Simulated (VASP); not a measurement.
Write the native input for VASP 6.6.1 that does the following.

```
Task                   : single point
Functional             : PBEsol
Dispersion             : D3(BJ)
Potentials or basis    : VASP PAW PBE potentials, release 64 (Lu, Te)
Cutoff                 : 520 eV
k mesh                 : 5 × 5 × 3
Occupations            : methfessel-paxton, width 0.1 eV
Spin                   : no spin polarisation
Dipole correction      : no
Further INCAR settings : ALGO = Normal; EDIFF = 1e-07; NBANDS = 46
```

The structure of LuTe2 lies in POSCAR:

```
LuTe2
1.0
    4.4158980000      0.0000000000      0.0000000000
    0.0000000000      4.4158980000      0.0000000000
    0.0000000000      0.0000000000      8.7155480000
Lu Te
2 4
Direct
    0.0000000000      0.5000000000      0.2708440000
    0.5000000000      0.0000000000      0.7291560000
    0.5000000000      0.5000000000      0.0000000000
    0.0000000000      0.0000000000      0.0000000000
    0.0000000000      0.5000000000      0.6276080000
    0.5000000000      0.0000000000      0.3723920000
```

One way to write it, as run:

INCAR

```
ALGO = Normal ; EDIFF = 1E-7
ENCUT = 520 ; GGA = PS
ISIF = 2 ; ISMEAR = 1
IVDW = 12 ; LASPH = T
LCHARG = F ; LREAL = F
LWAVE = F ; NBANDS = 46
NELM = 80 ; PREC = Accurate
SIGMA = 0.1
```

KPOINTS

```
k-points
0
Gamma
  5 5 3
```

Potentials or basis: VASP PAW PBE potentials, release 64 (Lu, Te).

Command:

```bash
$ cat potpaw_PBE.64/Lu/POTCAR potpaw_PBE.64/Te/POTCAR > POTCAR
$ mpirun -np 1 vasp_std > vasp.out
```

Results of the run:

```
Pressure                   : -5.4 GPa
Largest force              : 0.075 eV/Å
Band gap on the k mesh     : zero (band 37 reaches 7.53 eV, above the bottom of band 38 at 4.87 eV)
Dispersion energy per atom : -0.462 eV
```

Caveat: three body term missing; the PAW data sets were made with another functional, which shifts forces and pressure a little; spin-orbit coupling is left out, which moves the levels of the heavy elements; pairwise dispersion overbinds metals, which lowers pressure and volume.

Run time: 2.1 min on 1 thread of Intel Xeon 6975P-C (shared host), peak memory 0.34 GiB.
